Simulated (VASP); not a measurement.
# Mg (P6_3/mmc) in VASP: phonons with PBE+D3(BJ)

Aim: the phonons of Mg with PBE+D3(BJ).

Program: VASP 6.6.1. These are calculated values, not measurements. Logs are shortened: lines on timing, memory, paths and dates and some standing lists are left out, and cuts for length are marked.

### Step 1. The cell of the first run

The structure is hexagonal, space group P6_3/mmc (No. 194). Conventional cell: a = 3.142 Å, b = 3.142 Å, c = 5.078 Å, α = 90.00°, β = 90.00°, γ = 120.00°. Mg (site symmetry -6m2) has 12 Mg at 3.12 to 3.14 Å within 4.1 Å.

### Step 2. Phonons, PBE+D3(BJ)

INCAR reads:

```
SYSTEM = Mg
PREC     = Accurate       ! precision mode
ENCUT    = 520            ! plane-wave cutoff, eV
EDIFF    = 1E-8           ! SCF threshold, eV
ISMEAR   = 1              ! smearing method
SIGMA    = 0.2            ! smearing width, eV
LREAL    = .FALSE.        ! projectors in reciprocal space
LASPH    = .TRUE.         ! aspherical terms in the spheres
NELM     = 80             ! most SCF steps
ALGO     = Fast           ! electronic algorithm
ISIF     = 2              ! what is computed and relaxed
LWAVE    = .FALSE.        ! write WAVECAR
LCHARG   = .FALSE.        ! write CHGCAR
GGA      = PE             ! functional
IVDW     = 12             ! dispersion correction
IBRION   = 6              ! ionic algorithm
NFREE    = 2            
POTIM    = 0.015          ! step
NSW      = 1              ! ionic steps
```

KPOINTS reads:

```
regular mesh
0
G
  18 18 10
  0 0 0
```

POSCAR reads:

```
Mg
1.0
    3.1421362020      0.0000000000      0.0000000000
   -1.5710681010      2.7211697731      0.0000000000
    0.0000000000      0.0000000000      5.0782110964
Mg
2
Direct
    0.3333333333      0.6666666667      0.2500000000
    0.6666666667      0.3333333333      0.7500000000
```

Potentials or basis: VASP PAW PBE potentials, release 64 (Mg).

On the command line:

```
cat potpaw_PBE.64/Mg/POTCAR > POTCAR
mpirun -np 1 vasp_std > vasp.out
```

OUTCAR:

```text
SYSTEM = Mg
   PREC = Accurate
   ENCUT = 520
   EDIFF = 1E-8
   ISMEAR = 1
   LREAL = .FALSE.
   LASPH = .TRUE.
   NELM = 80
   ISIF = 2
   GGA = PE
   IVDW = 12
   IBRION = 6
   NFREE = 2
   POTIM = 0.015
   NSW = 1
 IVDW          = 12

 ion  position               nearest neighbor table
   1  0.333  0.667  0.250-   2 3.12   2 3.12   2 3.12   2 3.12   2 3.12   2 3.12
   2  0.667  0.333  0.750-   1 3.12   1 3.12   1 3.12   1 3.12   1 3.12   1 3.12

  LATTYP: Found a hexagonal cell.
 ALAT       =     3.1421362020
 C/A-ratio  =     1.6161651723

  Lattice vectors:

 A1 = (   3.1421362020,   0.0000000000,   0.0000000000)
 A2 = (  -1.5710681010,   2.7211697731,   0.0000000000)
 A3 = (   0.0000000000,   0.0000000000,   5.0782110964)

Analysis of symmetry for initial positions (statically):
=====================================================================
 Subroutine PRICEL returns:
 Original cell was already a primitive cell.

 Routine SETGRP: Setting up the symmetry group for a
 hexagonal supercell.

 Subroutine GETGRP returns: Found 24 space group operations
 (whereof 12 operations were pure point group operations)
 out of a pool of 24 trial point group operations.

The static configuration has the point symmetry D_3d.
 The point group associated with its full space group is D_6h.

Analysis of symmetry for dynamics (positions and initial velocities):
=====================================================================
 Subroutine PRICEL returns:
 Original cell was already a primitive cell.

 Routine SETGRP: Setting up the symmetry group for a
 hexagonal supercell.

 Subroutine GETGRP returns: Found 24 space group operations
 (whereof 12 operations were pure point group operations)
 out of a pool of 24 trial point group operations.

The dynamic configuration has the point symmetry D_3d.
 The point group associated with its full space group is D_6h.

 Subroutine INISYM returns: Found 24 space group operations
 (whereof 12 operations are pure point group operations),
 and found     1 'primitive' translations

----------------------------------------------------------------------------------------

                                     Primitive cell

  volume of cell :      43.4202

  direct lattice vectors                    reciprocal lattice vectors
     3.142136202  0.000000000  0.000000000     0.318254823  0.183744508  0.000000000
    -1.571068101  2.721169773  0.000000000     0.000000000  0.367489015  0.000000000
     0.000000000  0.000000000  5.078211096     0.000000000  0.000000000  0.196919738

  length of vectors
     3.142136202  3.142136202  5.078211096     0.367489015  0.367489015  0.196919738

  position of ions in fractional coordinates (direct lattice)
     0.333333333  0.666666667  0.250000000
     0.666666667  0.333333333  0.750000000

  ion indices of the primitive-cell ions
   primitive index   ion index
                 1           1
                 2           2

----------------------------------------------------------------------------------------

 KPOINTS: regular mesh

Automatic generation of k-mesh.
 Grid dimensions read from file:
 generate k-points for:   18   18   10

 Generating k-lattice:

  Cartesian coordinates                     Fractional coordinates (reciprocal lattice)
     0.017680823  0.010208028  0.000000000     0.055555556  0.000000000  0.000000000
     0.000000000  0.020416056  0.000000000     0.000000000  0.055555556  0.000000000
     0.000000000  0.000000000  0.019691974     0.000000000  0.000000000  0.100000000

  Length of vectors
     0.020416056  0.020416056  0.019691974

  Shift w.r.t. Gamma in fractional coordinates (k-lattice)
     0.000000000  0.000000000  0.000000000

 Subroutine IBZKPT returns following result:
 ===========================================

 Found    222 irreducible k-points:

 Following reciprocal coordinates:
            Coordinates               Weight
  0.000000  0.000000  0.000000      1.000000
  0.055556  0.000000  0.000000      6.000000
  0.111111  0.000000  0.000000      6.000000
  0.166667  0.000000  0.000000      6.000000
  0.222222  0.000000  0.000000      6.000000
  0.277778  0.000000  0.000000      6.000000
[... 16 lines left out ...]
  0.333333  0.111111  0.000000     12.000000
  0.388889  0.111111  0.000000     12.000000
 [... further k-points ...]
   k-points           NKPTS =    222   k-points in BZ     NKDIM =    222   number of bands    NBANDS=      6
   number of dos      NEDOS =    301   number of ions     NIONS =      2
   total plane-waves  NPLWV =  23040
   dimension x,y,z NGX =    24 NGY =   24 NGZ =   40
   dimension x,y,z NGXF=    48 NGYF=   48 NGZF=   80
   ions per type =               2
   NGX,Y,Z   is equivalent  to a cutoff of  12.70, 12.70, 13.09 a.u.
   NGXF,Y,Z  is equivalent  to a cutoff of  25.40, 25.40, 26.19 a.u.
 SYSTEM =  Mg
   PREC   = accura    normal or accurate (medium, high low for compatibility)
   ISTART =      0    job   : 0-new  1-cont  2-samecut
   ICHARG =      2    charge: 1-file 2-atom 10-const
   ISPIN  =      1    spin polarized calculation?
   LNONCOLLINEAR =      F non collinear calculations
   LSORBIT =      F    spin-orbit coupling
   LASPH  =      T    aspherical Exc in radial PAW
   ENCUT  =  520.0 eV  38.22 Ry    6.18 a.u.   5.84  5.84  9.44*2*pi/ulx,y,z
   NELM   =     80;   NELMIN=  2; NELMDL= -5     # of ELM steps
   EDIFF  = 0.1E-07   stopping-criterion for ELM
   LREAL  =      F    real-space projection
   EDIFFG = 0.1E-06   stopping-criterion for IOM
   NSW    =     61    number of steps for IOM
   IBRION =      6    ionic relax: 0-MD 1-quasi-New 2-CG
   NFREE  =      2    steps in history (QN), initial steepest desc. (CG)
   ISIF   =      2    stress and relaxation
   ISYM   =      2    0-nonsym 1-usesym 2-fastsym
   POTIM  = 0.0150    time-step for ionic-motion
   TEBEG  =    0.0;   TEEND  =   0.0 temperature during run
   PSTRESS=    0.0 pullay stress
   NELECT =       4.0000    total number of electrons
   NUPDOWN=      -1.0000    fix difference up-down
   EMIN   =  10.00;   EMAX   =-10.00  energy-range for DOS
   EFERMI =   0.00;   METHOD = LEGACY
   ISMEAR =     1;   SIGMA  =   0.20  broadening in eV -4-tet -1-fermi 0-gaus
   EFERMI_NEDOS =   21; number of points for ismear=-14 and -15
   IALGO  =     68    algorithm
   IMIX   =      4    mixing-type and parameters
     AMIX     =   0.40;   BMIX     =  1.00
     AMIX_MAG =   1.60;   BMIX_MAG =  1.00
  volume/ion in A,a.u.               =      21.71       146.51
  Fermi-wavevector in a.u.,A,eV,Ry     =   0.739374  1.397215  7.437957  0.546674
  Thomas-Fermi vector in A             =   1.833522
   LORBIT       =      0    0 simple, 1 ext, 2 COOP (PROOUT), +10 PAW based schemes
   GGA     = PE    functional components
   LHFCALC =     F    Hartree Fock is set to
   AEXX    =    0.0000 exact exchange contribution
   IVDW    =    12    specifies the selected vdW correction
   LEPSILON=     F    determine dielectric tensor
   LRPA    =     F    only Hartree local field effects (RPA)
 finite differences with symmetry
 non-spin polarized calculation
 RMM-DIIS sequential band-by-band and
 Methfessel and Paxton  Order N= 1 SIGMA  =   0.20
  energy-cutoff  :      520.00
  volume of cell :       43.42
 maximum number of plane-waves:      1189
 NGX is ok and might be reduce to    24
   NGX = 11   NGY = 11   NGZ = 19

--------------------------------------- Ionic step        1  -------------------------------------------

 number of electron       4.0000000 magnetization

 Free energy of the ion-electron system (eV)
  ---------------------------------------------------
  ext. energy  EPLUGINS =         0.00000000
  ---------------------------------------------------
  free energy    TOTEN  =        -2.99824828 eV

  energy without entropy =       -2.99754720  energy(sigma->0) =       -2.99801459

------------------------ aborting loop because EDIFF is reached ----------------------------------------

 Edisp (eV)   -0.59950

 E8    (eV) :    -0.2626
[... 151 lines left out ...]
--------------------------------------- Ionic step        5  -------------------------------------------

 number of electron       4.0000000 magnetization

 Free energy of the ion-electron system (eV)
  ---------------------------------------------------
  ext. energy  EPLUGINS =         0.00000000
  ---------------------------------------------------
  free energy    TOTEN  =        -2.99787259 eV

  energy without entropy =       -2.99717138  energy(sigma->0) =       -2.99763885

 E-fermi :   2.9233     XC(G=0):  -8.6653

 val. band max:        2.8984440778   @ k =   0.2778   0.2222   0.2000
 cond. band min:       2.9392673173   @ k =   0.3889   0.0000   0.0000
 fundamental gap:      0.0408232396
 Fermi energy:         2.9232998582

 k-point     1 :       0.0000    0.0000    0.0000
  band No.  band energies     occupation
      1      -4.2442      2.00000
      2       1.1801      2.00000
      3       1.7364      2.00000
      4      14.1482      0.00000
      5      14.1483      0.00000
      6      14.3672      0.00000
[... 199 lines left out ...]
 k-point    24 :       0.3889    0.1111    0.0000
  band No.  band energies     occupation
      1      -0.1262      2.00000
      2       1.9851      2.00000
      3       5.0149     -0.00000
      4       5.7090     -0.00000
      5       7.0360      0.00000
      6       7.1137      0.00000

 [... further k-points ...]

------------------------ aborting loop because EDIFF is reached ----------------------------------------

 Edisp (eV)   -0.59950

 E8    (eV) :    -0.2626
[... 25 lines left out ...]
  FREE ENERGIE OF THE ION-ELECTRON SYSTEM (eV)
  ---------------------------------------------------
  free  energy   TOTEN  =        -3.5973744940 eV

  energy  without entropy=       -3.5966732904  energy(sigma->0) =       -3.59714076

 INTERNAL STRAIN TENSORS FROM DISPLACED ATOMS
 ============================================

 INTERNAL STRAIN TENSOR FOR ION    1 for displacements in x,y,z  (eV/Angst):
          X           Y           Z          XY          YZ          ZX
  --------------------------------------------------------------------------------
  x     0.00000     0.00000     0.00000    -0.96772     0.00000     0.00000
  y    -0.96772     0.96772     0.00000    -0.00000     0.00000     0.00000
  z     0.00000     0.00000     0.00000     0.00000     0.00000     0.00000

 INTERNAL STRAIN TENSOR FOR ION    2 for displacements in x,y,z  (eV/Angst):
          X           Y           Z          XY          YZ          ZX
  --------------------------------------------------------------------------------
  x     0.00000     0.00000     0.00000     0.96772     0.00000     0.00000
  y     0.96772    -0.96772    -0.00000     0.00000     0.00000     0.00000
  z    -0.00000    -0.00000    -0.00000     0.00000     0.00000     0.00000

 Eigenvectors and eigenvalues of the dynamical matrix
 ----------------------------------------------------

   1 f  =    8.223717 THz    51.671136 2PiTHz  274.313660 cm-1    34.010544 meV
             X         Y         Z           dx          dy          dz
     -0.000000  1.814113  1.269553     0.000000    0.000000    0.707107
      1.571068  0.907057  3.808658    -0.000000   -0.000000   -0.707107
[... 11 lines left out ...]
   4 f  =    0.000000 THz     0.000000 2PiTHz    0.000002 cm-1     0.000000 meV
             X         Y         Z           dx          dy          dz
     -0.000000  1.814113  1.269553    -0.029806   -0.193552    0.679448
      1.571068  0.907057  3.808658    -0.029806   -0.193552    0.679448

   5 f/i=    0.000000 THz     0.000000 2PiTHz    0.000002 cm-1     0.000000 meV
             X         Y         Z           dx          dy          dz
     -0.000000  1.814113  1.269553    -0.587755   -0.370533   -0.131336
      1.571068  0.907057  3.808658    -0.587755   -0.370533   -0.131336

   6 f/i=    0.000000 THz     0.000000 2PiTHz    0.000002 cm-1     0.000000 meV
             X         Y         Z           dx          dy          dz
     -0.000000  1.814113  1.269553    -0.391990    0.570301    0.145264
      1.571068  0.907057  3.808658    -0.391990    0.570301    0.145264

 ELASTIC MODULI CONTR FROM IONIC RELAXATION (kBar)
 Direction    XX          YY          ZZ          XY          YZ          ZX
 --------------------------------------------------------------------------------
 XX         -42.9399     42.9399      0.0000     -0.0000      0.0000      0.0000
 YY          42.9399    -42.9399     -0.0000      0.0000      0.0000      0.0000
 ZZ           0.0000     -0.0000     -0.0000      0.0000      0.0000      0.0000
 XY          -0.0000      0.0000      0.0000    -42.9399      0.0000      0.0000
 YZ           0.0000      0.0000      0.0000      0.0000      0.0000      0.0000
 ZX           0.0000      0.0000      0.0000      0.0000      0.0000      0.0000
 --------------------------------------------------------------------------------
```

It took 2.5 min on 1 thread of Intel Xeon 6975P-C (Granite Rapids), shared host; peak memory 0.55 GiB.

What came out:

| Item | Value |
| --- | --- |
| Highest phonon frequency at Γ | 274 cm⁻¹ |
| Dispersion energy per atom | -0.300 eV |

Phonon frequencies in cm⁻¹ (negative: imaginary):
```
              q point        frequencies
(0.000, 0.000, 0.000)  0 0 0 134 134 274
```
